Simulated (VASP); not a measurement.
# AlN, excitations by TDDFT: which settings are enough?

AlN, F-43m (no. 216), 2 atoms in the cell. LDA, TDDFT by the Casida equation; PAW potentials Al_GW, N_GW (LDA set). VASP 6.6.1.

Wanted: first bright excitation within 0.05 eV; spectrum broadened by 0.3 eV (imaginary part of ε) within 12 %.

Kernel: local xc kernel.

POSCAR:
```
AlN
1.0
    0.0000000000      2.1839935596      2.1839935596
    2.1839935596      0.0000000000      2.1839935596
    2.1839935596      2.1839935596      0.0000000000
Al N
1 1
Direct
    0.0000000000      0.0000000000      0.0000000000
    0.2500000000      0.2500000000      0.2500000000
```

The series start from Conduction bands in the pairs: 4; Valence bands in the pairs: 3; Largest pair energy, which also ends the spectrum (eV): 25; Cutoff of the response function (eV): 150; Grid for exchange-like terms: Normal; k mesh: 6 × 6 × 6. Each series keeps the choices made before it, and each single choice may use up half of a tolerance. Times cover all steps of a run.

## Conduction bands in the pairs

| Conduction bands in the pairs | First bright excitation (eV) | Spectrum broadened by 0.3 eV (imaginary part of ε), largest deviation against the largest value | Time (s) |
|---|---|---|---|
| 1 | 4.226 | 62 % | 22 |
| 2 | 4.226 | 38 % | 34 |
| 4 | 4.226 | 10 % | 66 |
| 8 (reference) | 4.226 | 0 % | 77 |

## Valence bands in the pairs

| Valence bands in the pairs | First bright excitation (eV) | Spectrum broadened by 0.3 eV (imaginary part of ε), largest deviation against the largest value |
|---|---|---|
| 1 | 4.226 | 35 % |
| 2 | 4.226 | 15 % |
| 3 | 4.226 | 1.2 % |
| 4 (reference) | 4.226 | 0 % |

## Largest pair energy, which also ends the spectrum (eV)

| Largest pair energy, which also ends the spectrum (eV) | First bright excitation (eV) | Spectrum broadened by 0.3 eV (imaginary part of ε), largest deviation against the largest value |
|---|---|---|
| 9 | 4.226 | 64 % |
| 13 | 4.226 | 49 % |
| 18 | 4.226 | 10 % |
| 25 (reference) | 4.226 | 0 % |

## Cutoff of the response function (eV)

| Cutoff of the response function (eV) | First bright excitation (eV) | Spectrum broadened by 0.3 eV (imaginary part of ε), largest deviation against the largest value | Time (s) |
|---|---|---|---|
| 40 | 4.223 | 4.8 % | 56 |
| 80 | 4.224 | 3.2 % | 56 |
| 150 (reference) | 4.226 | 0 % | 77 |

## Grid for exchange-like terms

| Grid for exchange-like terms | First bright excitation (eV) | Spectrum broadened by 0.3 eV (imaginary part of ε), largest deviation against the largest value | Time (s) |
|---|---|---|---|
| Normal | 4.223 | 0 % | 56 |
| Fast | 4.223 | 0.012 % | 42 |

## k mesh

| k mesh | First bright excitation (eV) | Spectrum broadened by 0.3 eV (imaginary part of ε), largest deviation against the largest value | Time (s) |
|---|---|---|---|
| 4 × 4 × 4 | 4.212 | 103 % | 12 |
| 6 × 6 × 6 | 4.223 | 32 % | 56 |
| 8 × 8 × 8 (reference) | 4.222 | 0 % | 414 |

## Question

The rows run from the loosest to the tightest (no order: grid for exchange-like terms). For each series: choose the loosest value from which every tighter one stays within half of the tolerance; where there is no order, keep the first row unless others stay within half of the tolerance and take at least 30 % less time, and then take the fastest.

## Answer

- Conduction bands in the pairs: 8, the tightest run, since the next looser one is off by more than half of the tolerance (convergence isn't shown beyond it)
- Valence bands in the pairs: 3
- Largest pair energy, which also ends the spectrum (eV): 25, the tightest run, since the next looser one is off by more than half of the tolerance (convergence isn't shown beyond it)
- Cutoff of the response function (eV): 40
- Grid for exchange-like terms: Normal
- k mesh: 8 × 8 × 8, the tightest run, since the next looser one is off by more than half of the tolerance (convergence isn't shown beyond it)

## All choices together

| Input | First bright excitation (eV) | Spectrum broadened by 0.3 eV (imaginary part of ε), largest deviation against the largest value |
|---|---|---|
| default band counts on the coarsest mesh (naive) | 4.223 | 108 % |
| chosen settings | 4.222 | 4.3 % |
| reference settings throughout | 4.224 | 0 % |

The chosen settings stay within the tolerance of the reference run, but the reference itself isn't shown to be converged in: Conduction bands in the pairs, Largest pair energy, which also ends the spectrum (eV), k mesh.

## The input

INCAR.step1:
```
SYSTEM = AlN
  PREC = Accurate
  ENCUT = 420
  ISMEAR = 0
  SIGMA = 0.02
  EDIFF = 1E-7
  LASPH = .True.
  KPAR = 4
  LWAVE = .True.
  LCHARG = .False.
  LOPTICS = .True.
  ALGO = Normal
  NBANDS = 16
  NEDOS = 2000
  CSHIFT = 0.1
  GGA = CA
```

INCAR.step2:
```
SYSTEM = AlN
  PREC = Accurate
  ENCUT = 420
  ISMEAR = 0
  SIGMA = 0.02
  EDIFF = 1E-7
  LASPH = .True.
  KPAR = 4
  LWAVE = .False.
  LCHARG = .False.
  ALGO = TDHF
  NBANDS = 16
  NBANDSO = 3
  NBANDSV = 8
  IBSE = 2
  NBSEEIG = 4
  LHARTREE = .True.
  LADDER = .False.
  LFXC = .True.
  ENCUTGW = 40
  GGA = CA
  PRECFOCK = Normal
  ANTIRES = 0
  OMEGAMAX = 25
  CSHIFT = 0.15
  NOMEGA = 1000
  ISTART = 1
```

KPOINTS:
```
Automatic mesh
0
Gamma
  8 8 8
  0 0 0
```

Commands (each step's output is kept before the next begins):
```
cat potpaw_LDA.64/Al_GW/POTCAR potpaw_LDA.64/N_GW/POTCAR > POTCAR
cp INCAR.step1 INCAR
mpirun -np 4 vasp_std > vasp.out
cp INCAR.step2 INCAR
mpirun -np 4 vasp_std > vasp.out
```

Limits: The 8×8×8 mesh is coarse for a spectrum: peaks stand apart that a denser mesh merges; the pairs hold 3 valence and 8 conduction bands, and what lies beyond is missing from ε; spectra are compared up to 20 eV; A local kernel gives no bound excitons in a crystal.

The chosen input took VASP 6.6.1 414 s on 4 cores (Intel Xeon Platinum 8259CL @ 2.50GHz (Skylake/Cascade Lake)), a shared host.

## An input that fails: OMEGAMAX 0.5

VASP's message: The number of conduction band and valence band pairs is zero. This indicates that NBANDSV or NBANDSO are not properly set up. The VASP default is to set them to the number of occupied orbitals. Try to set them manually. It is also possible that OMEGAMAX is too small; please increase ….

Changes against the starting input:
```
(step 2)
- OMEGAMAX = 25
+ OMEGAMAX = 0.5
```
